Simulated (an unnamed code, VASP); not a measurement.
# MoS2 in two plane-wave programs, part 2 of 2

Aim: how closely do two programs agree when they are given the same cell, functional and k mesh? The cell is taken from a series of runs on this material, whose earlier steps may have relaxed, scaled, displaced or heated it; both programs get it as it stands.

VASP 6.6.1 and the unnamed code.

So far. Step 5 (VASP: single point, PBE, pair 2): The run ends at a pressure of 6.96 GPa, with forces up to 0.0086 eV/Å.

## (8) the unnamed code: single point, PBE, pair 3

Level of this step: the unnamed code beside VASP: Kohn-Sham DFT, plane waves, PBE (unnamed code).

A single point takes one fixed geometry, so differences don't come from the geometry; what else differs is listed under the comparison. The cell compared in this pair holds 105.04 Å³, against 100.88 Å³ for the pair before.

The cell is taken from a series of runs on this material, whose earlier steps may have relaxed, scaled, displaced or heated it; both programs get it as it stands.

input.yaml

```yaml
crystal:
  lattice:
    - [3.169, 0.0, 0.0]
    - [-1.5845, 2.7444345046, 0.0]
    - [0.0, 0.0, 12.07752]
  atoms:
    - { symbol: Mo, position: [0.3333333333, 0.6666666667, 0.25] }
    - { symbol: Mo, position: [0.6666666667, 0.3333333333, 0.75] }
    - { symbol: S, position: [0.3333333333, 0.6666666667, 0.6209224763] }
    - { symbol: S, position: [0.6666666667, 0.3333333333, 0.1209224763] }
    - { symbol: S, position: [0.3333333333, 0.6666666667, 0.8790775237] }
    - { symbol: S, position: [0.6666666667, 0.3333333333, 0.3790775237] }
kpoints:
  mp_grid: { grid: [12, 12, 2] }
  band_path:
    path:
      - [0.0, 0.0, 0.0]
      - [0.5, 0.0, 0.0]
      - [0.33333333, 0.33333333, 0.0]
      - [0.0, 0.0, 0.5]
      - [0.5, 0.0, 0.5]
      - [0.33333333, 0.33333333, 0.5]
      - [0.1666666667, 0.1666666667, 0.0]
    npoints: 1
hamiltonian:
  xc: pbe
scf:
  occupations: { method: fermi_dirac, width: 0.02 }
  n_extra_bands: 6
output:
  eigenvalues: true
```

Launch:

```sh
dft run input.yaml --threads 3 --pin off --max-ram 92160MiB --backend cuda --events-out ev --progress --plain --runs-dir out --devices 1 --max-vram 13GiB
```

Numbers of over 12 decimals in the logs are rounded to 6 here.

The program printed:

```text
[...]
GPUs: using 1 of 1 available (devices: 1).
[...]
GPU FFT provider: cuFFT
GPU libraries: cuBLAS 13.8.2, cuFFT 12.4.0, cuSOLVER 12.3.4
Crystal: 6 atoms, lattice volume = 105.040 Å³
Basis set: ecut = 420 eV, 2045 PW (Γ)
Bands: 32, of which v1, the nominal top of the filled ones, is band 26 counted from 1 (25 counted from 0)
Symmetry: 24 space group operations
[...]
k-points: 38 of 288
[...]
--- Band table (eV; the first three rows and the last of 38) ---
  k-point 0: bands = [... 22 lower, 9.0760, 10.0898, 10.2331, 11.3283, 13.3201, 13.3201, 13.3540, 13.3540, ... 2 higher]
  k-point 1: bands = [... 22 lower, 9.0454, 9.0454, 11.0718, 11.0718, 13.3240, 13.3240, 13.3240, 13.3240, ... 2 higher]
  k-point 2: bands = [... 22 lower, 9.1616, 10.1003, 10.3259, 11.0924, 13.2119, 13.2560, 13.3422, 13.3468, ... 2 higher]
  k-point 37: bands = [... 22 lower, 8.3680, 8.3680, 10.5190, 10.5190, 12.2612, 12.2612, 13.5391, 13.5391, ... 2 higher]
[key lines of the parts left out:]
SCF converged after 6 iterations
Free energy (F): -13525.495764 eV
Fermi energy:    11.698426 eV
```

Run time: 9.2 s. Hardware: 1 × NVIDIA H100 80GB HBM3 (shared by up to 6 runs) with 3 threads of AMD EPYC 7R13 (Zen 3), shared host; peak memory 0.93 GiB.

## (9) VASP: single point, PBE, pair 3

The same cell, functional, mesh and smearing now go to VASP, with its own data sets.

INCAR

```
SYSTEM = MoS2
PREC = Accurate
ENCUT = 400
EDIFF = 1E-06
NELM = 120
ISMEAR = -1
SIGMA = 0.02
LREAL = .FALSE.
ALGO = Normal
GGA = PE
NBANDS = 32
LASPH = .TRUE.
LORBIT = 11
LWAVE = .FALSE.
LCHARG = .FALSE.
ISIF = 2
GGA_COMPAT = .FALSE.
EFERMI = MIDGAP
KPAR = 2
```

POSCAR

```
MoS2
1.0
    3.1690000000      0.0000000000      0.0000000000
   -1.5845000000      2.7444345046      0.0000000000
    0.0000000000      0.0000000000     12.0775200000
Mo S
2 4
Direct
    0.3333333334      0.6666666668      0.2500000000
    0.6666666668      0.3333333334      0.7500000000
    0.3333333334      0.6666666668      0.6209224763
    0.6666666668      0.3333333334      0.1209224763
    0.3333333334      0.6666666668      0.8790775237
    0.6666666668      0.3333333334      0.3790775237
```

KPOINTS

```
Automatic mesh
0
Gamma
12 12 2
0 0 0
```

Potentials, in the order of the species: Mo_sv and S (PBE family, release 64).

Launch:

```sh
mpirun -np 2 vasp_std
```

The program printed:

```text
[... set-up lines as in an earlier step ...]
 entering main loop
       N       E                     dE             d eps       ncg     rms          rms(c)
DAV:   1     0.383091706335E+03    0.38309E+03   -0.26223E+04  2752   0.126E+03
DAV:   2    -0.270821161672E+02   -0.41017E+03   -0.40015E+03  3072   0.354E+02
DAV:   3    -0.461038375542E+02   -0.19022E+02   -0.18872E+02  3104   0.690E+01
DAV:   4    -0.464869188723E+02   -0.38308E+00   -0.38166E+00  3000   0.985E+00
[...]
DAV:  13    -0.435622141946E+02   -0.59034E-05   -0.13172E-04  3200   0.594E-02    0.939E-03
DAV:  14    -0.435622167158E+02   -0.25212E-05   -0.10648E-05  2640   0.182E-02    0.146E-02
DAV:  15    -0.435622171097E+02   -0.39381E-06   -0.20542E-06  2488   0.849E-03
   1 F= -.43562217E+02 E0= -.43562217E+02  d E =-.516277E-10
```

OUTCAR, selected parts (step 9):

```text
  Total        1.2810372      1.2810372      2.3857590      0.0000000      0.0000000      0.0000000
  in kB       19.5397696     19.5397696     36.3901862      0.0000000      0.0000000      0.0000000
  external PRESSURE =      25.1565752 kB  Pullay stress =       0.0000000 kB

 POSITION                                       TOTAL-FORCE (eV/Angst)
 -----------------------------------------------------------------------------------
      0.00000      1.82962      3.01938         0.000000      0.000000     -0.000000
      1.58450      0.91481      9.05814        -0.000000      0.000000     -0.000000
      0.00000      1.82962      7.49920        -0.000000      0.000000      0.008246
      1.58450      0.91481      1.46044        -0.000000     -0.000000      0.008246
      0.00000      1.82962     10.61708         0.000000      0.000000     -0.008246
      1.58450      0.91481      4.57832        -0.000000     -0.000000     -0.008246
 -----------------------------------------------------------------------------------
    total drift:                               -0.000000     -0.000001      0.000000

  FREE ENERGIE OF THE ION-ELECTRON SYSTEM (eV)
  ---------------------------------------------------
  free  energy   TOTEN  =       -43.5622171097 eV

  energy  without entropy=      -43.5622171096  energy(sigma->0) =      -43.56221711

[... 1 part as in an earlier step ...]

[... 2 further parts left out ...]
[key lines of the parts left out:]
E-fermi :   8.2414
```

The run ends at a pressure of 2.52 GPa, with forces up to 0.0082 eV/Å.

## (10) Side by side

Both answers:

```csv
quantity,unnamed code,VASP,difference
gap on the k mesh (eV),0.776,0.792,-0.015
```

A gap on the mesh is an upper bound, since the band edges may lie between its points.

## (11) What came out

- difference in gap on the k mesh (single point, PBE, pair 1): -0.019 eV
- difference in gap on the k mesh (single point, PBE, pair 2): -0.016 eV
- difference in gap on the k mesh (single point, PBE, pair 3): -0.015 eV

**Reading.** The difference in gap on the k mesh is -0.019 eV (single point, PBE, pair 1), within the 0.08 eV picked in this series as the mark of a large difference. 2 further pairs of this series are not shown here. Such differences can come from data sets, numerical settings and the points named under the comparisons, not from the functional's error against experiment.

[Lines on the potential files, build, host, timing and source positions are cut from VASP's logs without a mark.]

[Logs are printed without paths, hosts, clocks, repeated set-up lines and the standing remarks that a program may print on its own settings, such as how far it seeks lower states.]

[Hosts, paths, dates, database ids (printed as entryN), source tags and the programs' standing remarks are cut or masked in the printed files.]

[VASP runs that did not converge can be left out without a line of their own.]
